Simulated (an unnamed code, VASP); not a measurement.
# Al70NO104 (amorphous Al2O3): VASP beside the unnamed code

One calculation is typed for both programs; each brings its own data sets. How far apart do they land? Of the first pair: The structure shown is the start of the unnamed-code relaxation below; VASP solves that cell, so the two are compared at the walk's first step.

Calculated with the unnamed code; plane waves, with VASP 6.6.1 beside it; PBE.

### 1. Set-up

The cell holds 175 atoms: 70 Al, 104 O and 1 N. Cell: a = 12.179 Å, b = 12.179 Å, c = 12.179 Å, α = 90.0°, β = 90.0°, γ = 90.0°. It derives from Al2O3 (amorphous Al2O3). As first built, before any earlier steps moved the atoms or strained the cell (in the runner's words): 175 atoms (70 Al, 105 O) placed at random at 3 g/cm^3, melted at 5000 K for 10 ps at fixed volume with the Morse and Coulomb pair potential with partial charges (Pedone, Malavasi, Menziani, Cormack and Segre, J. Phys. Chem. B 110, 11780 (2006)). Quenched from 5000 K to 300 K at 50 K/ps and fixed volume, held 10 ps at zero pressure. Nearest the centre at fractional (0.227, 0.478, 0.371): N175 at 0.00 Å, Al53 at 1.73 Å, Al46 at 1.92 Å, Al64 at 1.95 Å, O152 at 2.42 Å, O81 at 2.49 Å, O114 at 2.58 Å, O104 at 2.77 Å.

### 2. The unnamed code: relaxation, PBE

The unnamed code runs on its default PAW (the set named soft_2) files.

The two programs are compared at the cell with which this relaxation starts, whose forces are those of its first step.

input.yaml

```yaml
crystal:
  lattice:
    - [12.179, 0.0, 0.0]
    - [0.0, 12.179, 0.0]
    - [0.0, 0.0, 12.179]
  atoms:
    - { symbol: Al, position: [0.14409, 0.64088, 0.52756] }
    - { symbol: Al, position: [0.33668, 0.00886, 0.86566] }
    - { symbol: Al, position: [0.2856, 0.39198, 0.92215] }
    - { symbol: Al, position: [0.37573, 0.9713, 0.64846] }
    - { symbol: Al, position: [0.98605, 0.3381, 0.98612] }
    - { symbol: Al, position: [0.83927, 0.12987, 0.31898] }
    - { symbol: Al, position: [0.63035, 0.60712, 0.73653] }
    - { symbol: Al, position: [0.07457, 0.19736, 0.34301] }
    - { symbol: Al, position: [0.91469, 0.88639, 0.36753] }
    - { symbol: Al, position: [0.74826, 0.25724, 0.93529] }
    - { symbol: Al, position: [0.92124, 0.26186, 0.75608] }
    - { symbol: Al, position: [0.09513, 0.87894, 0.52946] }
    - { symbol: Al, position: [0.1027, 0.25599, 0.59354] }
    - { symbol: Al, position: [0.0751, 0.7668, 0.94364] }
    - { symbol: Al, position: [0.27817, 0.2117, 0.25706] }
    - { symbol: Al, position: [0.92416, 0.10046, 0.53215] }
    - { symbol: Al, position: [0.4851, 0.40546, 0.78567] }
    - { symbol: Al, position: [0.02849, 0.58816, 0.11627] }
    - { symbol: Al, position: [0.94845, 0.16799, 0.11343] }
    - { symbol: Al, position: [0.83696, 0.70743, 0.0085] }
    - { symbol: Al, position: [0.33926, 0.19726, 0.6537] }
    - { symbol: Al, position: [0.80431, 0.37902, 0.31646] }
    - { symbol: Al, position: [0.25051, 0.99607, 0.35314] }
    - { symbol: Al, position: [0.41968, 0.68302, 0.22204] }
    - { symbol: Al, position: [0.59723, 0.50295, 0.19856] }
    - { symbol: Al, position: [0.67786, 0.47015, 0.96447] }
    - { symbol: Al, position: [0.02587, 0.04461, 0.73508] }
    - { symbol: Al, position: [0.99434, 0.67492, 0.75262] }
    - { symbol: Al, position: [0.50461, 0.57474, 0.4255] }
    - { symbol: Al, position: [0.78243, 0.77824, 0.67247] }
[... 15 lines left out ...]
    - { symbol: Al, position: [0.18219, 0.61331, 0.30482], spin: 0.6 }
[... 6 lines left out ...]
    - { symbol: Al, position: [0.31836, 0.38874, 0.43304], spin: 0.6 }
[... 8 lines left out ...]
    - { symbol: Al, position: [0.50844, 0.32538, 0.35978] }
    - { symbol: Al, position: [0.56468, 0.06502, 0.99737] }
    - { symbol: Al, position: [0.07397, 0.44144, 0.34174], spin: 0.6 }
    - { symbol: Al, position: [0.72009, 0.71778, 0.41798] }
    - { symbol: Al, position: [0.92982, 0.64459, 0.48159] }
    - { symbol: Al, position: [0.21383, 0.79097, 0.73306] }
    - { symbol: Al, position: [0.65314, 0.92542, 0.38855] }
    - { symbol: Al, position: [0.6495, 0.79835, 0.15022] }
    - { symbol: Al, position: [0.54092, 0.81542, 0.58452] }
    - { symbol: O, position: [0.02284, 0.30655, 0.84905] }
    - { symbol: O, position: [0.50905, 0.74889, 0.12865] }
    - { symbol: O, position: [0.2367, 0.03188, 0.9779] }
    - { symbol: O, position: [0.96824, 0.17639, 0.25594] }
    - { symbol: O, position: [0.87426, 0.24987, 0.01477] }
    - { symbol: O, position: [0.77814, 0.85315, 0.38753] }
    - { symbol: O, position: [0.40729, 0.48507, 0.69222] }
    - { symbol: O, position: [0.37119, 0.27332, 0.3515] }
    - { symbol: O, position: [0.04183, 0.20298, 0.4789] }
    - { symbol: O, position: [0.62707, 0.07698, 0.73018] }
    - { symbol: O, position: [0.15134, 0.30806, 0.28444] }
    - { symbol: O, position: [0.79958, 0.69821, 0.55426] }
    - { symbol: O, position: [0.96159, 0.88612, 0.22719] }
    - { symbol: O, position: [0.64408, 0.58847, 0.45311] }
    - { symbol: O, position: [0.98939, 0.17579, 0.66601] }
    - { symbol: O, position: [0.33456, 0.71049, 0.73728] }
    - { symbol: O, position: [0.25792, 0.92907, 0.73401] }
    - { symbol: O, position: [0.1962, 0.91831, 0.24307] }
    - { symbol: O, position: [0.24224, 0.56414, 0.60148] }
    - { symbol: O, position: [0.25958, 0.24806, 0.92899] }
    - { symbol: O, position: [0.58647, 0.00834, 0.49865] }
    - { symbol: O, position: [0.66883, 0.33399, 0.034] }
    - { symbol: O, position: [0.36646, 0.65376, 0.99489] }
    - { symbol: O, position: [0.94526, 0.67939, 0.90904] }
    - { symbol: O, position: [0.10244, 0.10549, 0.84346] }
    - { symbol: O, position: [0.42951, 0.1045, 0.967] }
    - { symbol: O, position: [0.68571, 0.11887, 0.93698] }
    - { symbol: O, position: [0.44522, 0.27895, 0.70858] }
    - { symbol: O, position: [0.36814, 0.8695, 0.90051] }
    - { symbol: O, position: [0.27823, 0.32702, 0.55834] }
[... 52 lines left out ...]
    - { symbol: "N", position: [0.22707, 0.47766, 0.37055], spin: 0.6 }
[... 14 lines left out ...]
    - { symbol: O, position: [0.71525, 0.71136, 0.78648] }
    - { symbol: O, position: [0.6631, 0.26894, 0.62363] }
    - { symbol: O, position: [0.01731, 0.62534, 0.60924] }
    - { symbol: O, position: [0.58299, 0.52574, 0.84873] }
    - { symbol: O, position: [0.46006, 0.43564, 0.44288] }
    - { symbol: O, position: [0.7883, 0.40433, 0.87182] }
    - { symbol: O, position: [0.40083, 0.01811, 0.3409] }
    - { symbol: O, position: [0.70779, 0.38383, 0.4326] }
magnetization:
  spin_polarized: true
kpoints:
  mp_grid: { grid: [1, 1, 1] }
hamiltonian:
  xc: pbe
scf:
  occupations: { method: fermi_dirac, width: 0.025 }
  lower_state_search: "off"
output:
  forces: true
  eigenvalues: true
relax:
  f_tol: 0.05
  max_steps: 90
```

On the command line:

```sh
$ dft run input.yaml --threads 4 --pin off --max-ram 8192MiB --backend cpu --events-out ev --progress --plain --runs-dir out
```

Numbers of over 12 decimals in the logs are rounded to 6 here.

Output:

```text
Engine: dft, aarch64-unknown-linux-gnu
Pseudopotentials: kind: paw
Pseudopotential: Al, paw, valence charge 3, recommended cutoff 420 eV (normal), Al.paw
Pseudopotential: O, paw, valence charge 6, recommended cutoff 420 eV (normal), O.paw
Pseudopotential: N, paw, valence charge 5, recommended cutoff 420 eV (normal), N.paw
Functional definition: PBE
  parameter kappa = 0.804
  parameter beta = 0.066725
  exchange = pbe_x(kappa = kappa, mu = beta*pi^2/3)
  correlation = pbe_c(beta = beta)
Crystal: 175 atoms, lattice volume = 1806.487 Å³
Basis set: ecut = 420 eV, 35513 PW (Γ), exchange–correlation on 180×180×180 points (8 copies of the dense FFT grid, shifted against one another)
Bands: 596, of which v1, the nominal top of the filled ones, is band 420 counted from 1 (419 counted from 0)
Symmetry: 1 space group operations
Space group: P1 (ITA 1), of the structure as read, at distance tolerance 1.2e-4 Å
Magnetic group: BNS 1.1 (UNI 1), of the structure as read, at distance tolerance 1.2e-4 Å
k-points: 1
Non-local potential: Al, projectors of the file, l = 0: 2, l = 1: 2, l = 2: 1
Non-local potential: O, projectors of the file, l = 0: 2, l = 1: 2, l = 2: 1
Non-local potential: N, projectors of the file, l = 0: 2, l = 1: 2, l = 2: 1
PAW form: soft (Blöchl's): semilocal exchange-correlation on the pseudo side does not see the compensation charge
PAW one-centre angular grid: Al, 110 points (default); XC on 64 Gauss nodes
PAW one-centre angular grid: O, 110 points (default); XC on 64 Gauss nodes
PAW one-centre angular grid: N, 110 points (default); XC on 64 Gauss nodes
Initial density: superposition of atomic densities (chi_scale 0.1, normalization cell, long waves kept (reshape's long-wave potential 0.27 eV rms))
Starting moments: Σ|m| = 2.4 μB on 4 of 175 sites
Initial wavefunctions: pseudopotential atomic-orbital guess
Functional: x = pbe(κ = 0.804, μ = 0.219515), c = pbe(β = 0.066725)
SCF iter   1: F=—  HF=-97350.777620 eV  |F-HF|=—  |Δ(HF+E_count)|=         —  Δρ=6.72e-2 (↑6.54e-2 ↓6.72e-2)  dr2=3.37e2  dr2_m=3.11e-1  M=0.005 μB ∫|m|=0.308 μB  β_m=0.30  ethr=3.10e-3  ⟨swp⟩=6.0  Hψ=5133  notcnv=0  defer=121
preconditioner: auto → Kerker (q_TF=auto, 2.401 Å⁻¹)  [metal: Δε(μ)=0.000 eV  Ē_g=17.275 eV  σ=0.025 eV  W_gap=0.00  n_scr=436 (ndim 8)  ℏωp=25.3 eV  f_vac=0.003  D(μ)=20.17/eV (n_scr^D=80)]
spin=Collinear: Kerker preconditioning applied to the charge; magnetization (m = ρ↑ − ρ↓) channel mixes plain (no charge-response kernel on spin).
SCF iter   2: F=—  HF=-97285.111914 eV  |F-HF|=—  |Δ(HF+E_count)|=    6.57e1  Δρ=3.63e-2 (↑3.51e-2 ↓3.63e-2)  dr2=1.17e2  dr2_m=1.44e-1  M=0.021 μB ∫|m|=0.260 μB  β_m=0.30  ethr=3.10e-3  ⟨swp⟩=2.5  Hψ=2211  notcnv=0  defer=338
preconditioner: auto → Resta (q_TF=auto, 2.401 Å⁻¹)  ε∞=3.3  [insulator: Δε(μ)=4.850 eV  Ē_g=16.678 eV  σ=0.025 eV  W_gap=0.52  n_scr=436 (ndim 8)  ℏωp=25.3 eV  f_vac=0.003  D(μ)=22.24/eV (n_scr^D=92)  ε∞_Penn≈3.3]
spin=Collinear: Resta preconditioning applied to the charge; magnetization (m = ρ↑ − ρ↓) channel mixes plain (no charge-response kernel on spin).
SCF iter   3: F=—  HF=-97258.368754 eV  |F-HF|=—  |Δ(HF+E_count)|=    2.67e1  Δρ=2.06e-2 (↑1.86e-2 ↓2.06e-2)  dr2=1.76e1  dr2_m=2.67e-1  M=0.996 μB ∫|m|=1.436 μB  β_m=0.30  ethr=3.10e-3  ⟨swp⟩=3.0  Hψ=1956  notcnv=0  defer=338
SCF iter   4: F=—  HF=-97256.363440 eV  |F-HF|=—  |Δ(HF+E_count)|=    2.01e0  Δρ=1.45e-2 (↑1.30e-2 ↓1.45e-2)  dr2=7.99e0  dr2_m=1.67e-1  M=1.000 μB ∫|m|=1.092 μB  β_m=0.30  ethr=2.10e-3  ⟨swp⟩=2.0  Hψ=2016  notcnv=0  defer=338
SCF iter   5: F=—  HF=-97255.740576 eV  |F-HF|=—  |Δ(HF+E_count)|=   6.23e-1  Δρ=5.32e-3 (↑5.32e-3 ↓4.28e-3)  dr2=9.93e-1  dr2_m=1.19e-1  M=1.000 μB ∫|m|=1.073 μB  β_m=0.30  ethr=9.52e-4  ⟨swp⟩=2.5  Hψ=2025  notcnv=0  defer=338
SCF iter   6: F=—  HF=-97255.805144 eV  |F-HF|=—  |Δ(HF+E_count)|=   6.46e-2  Δρ=2.59e-3 (↑2.59e-3 ↓2.50e-3)  dr2=1.03e-1  dr2_m=7.73e-2  M=1.000 μB ∫|m|=1.071 μB  β_m=0.30  ethr=1.18e-4  ⟨swp⟩=3.0  Hψ=1658  notcnv=0  defer=338
SCF iter   7: F=—  HF=-97255.873430 eV  |F-HF|=—  |Δ(HF+E_count)|=   6.83e-2  Δρ=1.87e-3 (↑1.86e-3 ↓1.87e-3)  dr2=4.91e-2  dr2_m=4.42e-2  M=1.000 μB ∫|m|=1.069 μB  β_m=0.30  ethr=1.22e-5  ⟨swp⟩=2.0  Hψ=2018  notcnv=0  defer=338
SCF iter   8: F=—  HF=-97255.935816 eV  |F-HF|=—  |Δ(HF+E_count)|=   6.24e-2  Δρ=1.28e-3 (↑1.28e-3 ↓1.26e-3)  dr2=6.38e-3  dr2_m=2.53e-2  M=1.000 μB ∫|m|=1.069 μB  β_m=0.30  ethr=5.85e-6  ⟨swp⟩=2.0  Hψ=1518  notcnv=0  defer=338
Mixer restart at iter 8: flushing history
spin-set hold released at iteration 8 (site moments contracting): the magnetisation degrees of freedom join the quasi-Newton model from the next iteration; the mixer history was flushed
[...]
- { symbol: Al, position: [0.649257, 0.798951, 0.150092] }
    - { symbol: Al, position: [0.540705, 0.815810, 0.584644] }
    - { symbol: O, position: [0.022037, 0.306708, 0.848570] }
    - { symbol: O, position: [0.508993, 0.748448, 0.128547] }
    - { symbol: O, position: [0.236921, 0.031969, 0.977463] }
    - { symbol: O, position: [0.970134, 0.178088, 0.255869] }
    - { symbol: O, position: [0.874077, 0.250037, 0.015583] }
    - { symbol: O, position: [0.778157, 0.853421, 0.387561] }
    - { symbol: O, position: [0.405164, 0.484736, 0.692686] }
    - { symbol: O, position: [0.373948, 0.271787, 0.352627] }
    - { symbol: O, position: [0.043810, 0.204357, 0.478307] }
    - { symbol: O, position: [0.627831, 0.076533, 0.730843] }
    - { symbol: O, position: [0.155336, 0.308138, 0.280651] }
    - { symbol: O, position: [0.799013, 0.698890, 0.554469] }
    - { symbol: O, position: [0.961109, 0.885801, 0.227040] }
    - { symbol: O, position: [0.644051, 0.588565, 0.453208] }
    - { symbol: O, position: [0.989047, 0.175869, 0.664939] }
    - { symbol: O, position: [0.333872, 0.710034, 0.736616] }
    - { symbol: O, position: [0.257623, 0.929256, 0.733811] }
    - { symbol: O, position: [0.195659, 0.919375, 0.242621] }
    - { symbol: O, position: [0.242171, 0.562957, 0.598550] }
    - { symbol: O, position: [0.259900, 0.247596, 0.928469] }
    - { symbol: O, position: [0.585696, 0.0078582, 0.499299] }
    - { symbol: O, position: [0.668467, 0.334152, 0.033935] }
    - { symbol: O, position: [0.366208, 0.654366, 0.992781] }
    - { symbol: O, position: [0.944847, 0.679369, 0.908959] }
[...]
- { symbol: N, position: [0.222607, 0.474978, 0.374158] }
[...]
- { symbol: O, position: [0.715086, 0.711086, 0.786578] }
    - { symbol: O, position: [0.663387, 0.268514, 0.623885] }
    - { symbol: O, position: [0.017052, 0.625914, 0.610144] }
    - { symbol: O, position: [0.582584, 0.525454, 0.848280] }
    - { symbol: O, position: [0.463530, 0.433503, 0.446104] }
    - { symbol: O, position: [0.788184, 0.404196, 0.871921] }
    - { symbol: O, position: [0.400981, 0.017785, 0.341023] }
    - { symbol: O, position: [0.706832, 0.383106, 0.432548] }
```

Wall time 14 min (4 threads of Arm Neoverse V2, shared host); peak memory 5 GiB.

In the SCF lines HF is the Harris–Foulkes energy and dr2 the Hartree energy of the density residual, in eV; the loop may stop once dr2 is under the threshold and the program's other checks hold. Hψ counts applications of the Hamiltonian.

### 3. VASP: single point, PBE, start cell, pair 1

The same cell, functional, mesh and smearing now go to VASP, with its own data sets.

Lines of VASP's logs that name or quote its potential files are left out.

INCAR

```
SYSTEM = Al70NO104
PREC = Accurate
ENCUT = 520
EDIFF = 1E-06
NELM = 200
ISMEAR = -1
SIGMA = 0.025
LREAL = Auto
ALGO = Normal
GGA = PE
NBANDS = 542
ISPIN = 2
MAGMOM = -0 -0 -0 -0 0 0 0 0 0 -0 0 -0 0 0 -0 -0 -0 0 -0 0 0 -0 -0 -0 -0 -0 0 -0 0 -0 -0 0 0 -0 0 -0 0 0 0 -0 -0 -0 -0 0 0 -0 0 0 0 -0 0 -0 0 -0 -0 -0 0 0 -0 0 0 -0 -0 -0 0 0 -0 0 0 -0 0 0 -0 0 0 0 0 0.01 -0 0 0.05 0 -0 0 -0 0 0 -0 0.02 0 -0 0 0 0 0 0 0 0 0 0 -0 0 0 0.02 0 0 0 0 0 0 -0 0 0 0.01 0 -0 -0 0 -0 0 0 0 -0 -0 -0 0 0 -0 0 0 -0 0 -0 0 0 0 0 -0 0 0 -0 0 0 0 0 0 0 0 0 0 0 0.04 0 0 -0 0 0 -0 0 0 0 0 0 -0 0 0 0 0 -0 0 -0 0 0 -0 0.55
LORBIT = 11
LWAVE = .FALSE.
LCHARG = .FALSE.
ISIF = 2
LASPH = .TRUE.
GGA_COMPAT = .FALSE.
```

POSCAR

```
Al70NO104
1.0
   12.1790000000      0.0000000000      0.0000000000
    0.0000000000     12.1790000000      0.0000000000
    0.0000000000      0.0000000000     12.1790000000
Al O N
70 104 1
Direct
    0.1440922900      0.6408818458      0.5275638394
    0.3366778882      0.0088595123      0.8656622054
[... 5 atom lines left out ...]
    0.0745709828      0.1973561048      0.3430084572
[... 4 atom lines left out ...]
    0.1027013712      0.2559898185      0.5935380573
[... 1 atom line left out ...]
    0.2781673372      0.2117004680      0.2570572297
[... 2 atom lines left out ...]
    0.0284916660      0.5881599475      0.1162739141
[... 5 atom lines left out ...]
    0.4196814188      0.6830199524      0.2220379341
[... 4 atom lines left out ...]
    0.5046062895      0.5747434108      0.4255029149
[... 3 atom lines left out ...]
    0.3834222843      0.6152886115      0.6361523935
[... 2 atom lines left out ...]
    0.1701206996      0.3661630676      0.1404220379
[... 2 atom lines left out ...]
    0.9591592085      0.4735774694      0.6345184334
[... 1 atom line left out ...]
    0.2518597586      0.5997372526      0.0588061417
[... 4 atom lines left out ...]
    0.1821906560      0.6133097955      0.3048197717
[... 3 atom lines left out ...]
    0.2391411446      0.4336562936      0.6594219558
[... 2 atom lines left out ...]
    0.3183594712      0.3887429181      0.4330404795
[... 1 atom line left out ...]
    0.3284177683      0.7861400772      0.4494129239
[... 6 atom lines left out ...]
    0.5084407587      0.3253797520      0.3597832334
[... 1 atom line left out ...]
    0.0739715904      0.4414401839      0.3417439855
[... 1 atom line left out ...]
    0.9298218245      0.6445931521      0.4815912637
[... 10 atom lines left out ...]
    0.4072912390      0.4850726661      0.6922161097
    0.3711881107      0.2733229329      0.3514984810
    0.0418260941      0.2029805403      0.4788981033
[... 1 atom line left out ...]
    0.1513424748      0.3080630594      0.2844404302
[... 7 atom lines left out ...]
    0.2422366368      0.5641431973      0.6014779539
[... 10 atom lines left out ...]
    0.2782330241      0.3270219230      0.5583381230
    0.3929468758      0.7927662370      0.3152311356
[... 2 atom lines left out ...]
    0.2183676821      0.7009606700      0.4137778143
    0.1597421792      0.7727071188      0.6028081123
[... 8 atom lines left out ...]
    0.1014861647      0.4906888907      0.2005008621
[... 7 atom lines left out ...]
    0.0709499959      0.2728713359      0.0805813285
    0.2230807127      0.4589703588      0.0317595862
    0.9426307579      0.3920765252      0.3288611544
[... 7 atom lines left out ...]
    0.8761474670      0.5056326464      0.5198620576
    0.4981607685      0.5754002792      0.2790294770
    0.1992199688      0.1259134576      0.3510879383
[... 3 atom lines left out ...]
    0.1235979966      0.6531734954      0.0243616060
    0.0854667871      0.6921914771      0.2259709336
[... 1 atom line left out ...]
    0.4094835372      0.6558091797      0.4948189507
    0.0862632400      0.3981361360      0.6188767551
[... 1 atom line left out ...]
    0.5588061417      0.3595533295      0.2289761064
[... 5 atom lines left out ...]
    0.2908202644      0.6229903933      0.1980540274
[... 1 atom line left out ...]
    0.0586829789      0.5735364151      0.4156088349
[... 13 atom lines left out ...]
    0.3009606700      0.2903686674      0.1334838657
[... 2 atom lines left out ...]
    0.0173084818      0.6253386978      0.6092372116
[... 1 atom line left out ...]
    0.4600624025      0.4356433205      0.4428770835
[... 3 atom lines left out ...]
    0.2270711881      0.4776582642      0.3705476640
```

KPOINTS

```
Automatic mesh
0
Gamma
1 1 1
0 0 0
```

The projector-augmented-wave data sets are Al, O and N (PBE family, release 64).

On the command line:

```sh
$ export OMP_NUM_THREADS=3
$ mpirun -np 1 vasp_gam
```

Output:

```text
[banner, memory and clock lines left out]
running    1 mpi-ranks, on    1 nodes
[...]
Offloading initialized ...    1 GPUs detected
[...]
LDA part: xc-table for (Slater+PW92), standard interpolation
 POSCAR, INCAR and KPOINTS ok, starting setup
[...]
entering main loop
       N       E                     dE             d eps       ncg     rms          rms(c)
DAV:   1     0.727237992494E+04    0.72724E+04   -0.49596E+05  2192   0.154E+03
DAV:   2    -0.824830121950E+03   -0.80972E+04   -0.78155E+04  2676   0.369E+02
DAV:   3    -0.145140874444E+04   -0.62658E+03   -0.62193E+03  2552   0.107E+02
DAV:   4    -0.146261423033E+04   -0.11205E+02   -0.11162E+02  2552   0.158E+01
[...]
DAV:  17    -0.128116161877E+04    0.65062E-05   -0.61483E-05  2576   0.246E-02    0.194E-02
DAV:  18    -0.128116161954E+04   -0.77580E-06   -0.66640E-05  2480   0.136E-02    0.757E-03
DAV:  19    -0.128116161951E+04    0.28875E-07   -0.52550E-06  2328   0.535E-03
   1 F= -.12811616E+04 E0= -.12811616E+04  d E =-.101564E-10  mag=     1.0000
```

From OUTCAR (step 3):

```text
 magnetization (x)
# of ion       s       p       d       tot
------------------------------------------
    1       -0.000  -0.001   0.000  -0.001
    2       -0.000   0.000   0.000  -0.000
    3       -0.000  -0.000   0.000  -0.000
    4       -0.000  -0.000   0.000  -0.000
    5        0.000  -0.000   0.000   0.000
    6        0.000   0.000   0.000   0.000
[...]
173        0.000   0.000   0.000   0.000
  174       -0.000  -0.000   0.000  -0.000
  175        0.016   0.512   0.000   0.528
--------------------------------------------------
tot          0.015   0.673   0.000   0.688
```

The run ends at a pressure of 8.48 GPa, with forces up to 2.1 eV/Å.

### 4. Side by side

Known differences besides the potentials themselves: VASP starts from the moments at which the unnamed code ended; the cutoff is 420 eV in the unnamed code and 520 eV in VASP (PREC = Accurate, projectors in real space). Total energies have different zeros and are not compared.

Forces on 10 of the 175 atoms, those with the largest forces and the largest differences (eV/Å; atoms numbered as in POSCAR):

| atom | unnamed code x, y, z | VASP x, y, z |
| --- | --- | --- |
| Al40 | 0.003, 0.009, -0.020 | 0.014, 0.018, -0.053 |
| Al46 | -0.056, 0.345, -0.489 | -0.050, 0.324, -0.488 |
| Al52 | -0.013, -0.012, -0.004 | -0.051, -0.021, -0.006 |
| Al53 | 1.315, -1.286, 1.108 | 1.316, -1.287, 1.103 |
| Al64 | -0.360, -0.026, 0.144 | -0.334, -0.017, 0.140 |
| O81 | 0.245, 0.063, -0.283 | 0.248, 0.073, -0.289 |
| O114 | -0.096, -0.107, -0.253 | -0.093, -0.114, -0.261 |
| O118 | -0.003, -0.005, -0.008 | 0.028, 0.009, -0.005 |
| O152 | -0.068, 0.217, 0.186 | -0.071, 0.219, 0.200 |
| N175 | -1.167, 0.837, -0.503 | -1.177, 0.843, -0.508 |

The forces differ by 9.7 meV/Å r.m.s., which is 7.7 % of the r.m.s. force of 0.127 eV/Å (both taken over all components). Moments aren't recorded for both runs of this pair, so they may hold unlike magnetic states.

### 5. The unnamed code: relaxation, PBE

This run makes the geometry at which the two programs are then compared.

The structure compared here is the end of the unnamed-code relaxation.

This is the run of step 2 again, met here at its other cell.

(Part 1 of 2 ends here.)

[Lines on the potential files, build, host, timing and source positions are cut from VASP's logs without a mark.]

[Logs are printed without paths, hosts, clocks, repeated set-up lines and the standing remarks that a program may print on its own settings, such as how far it seeks lower states.]

[Hosts, paths, dates, database ids (printed as entryN), source tags and the programs' standing remarks are cut or masked in the printed files.]

[VASP runs that did not converge can be left out without a line of their own.]
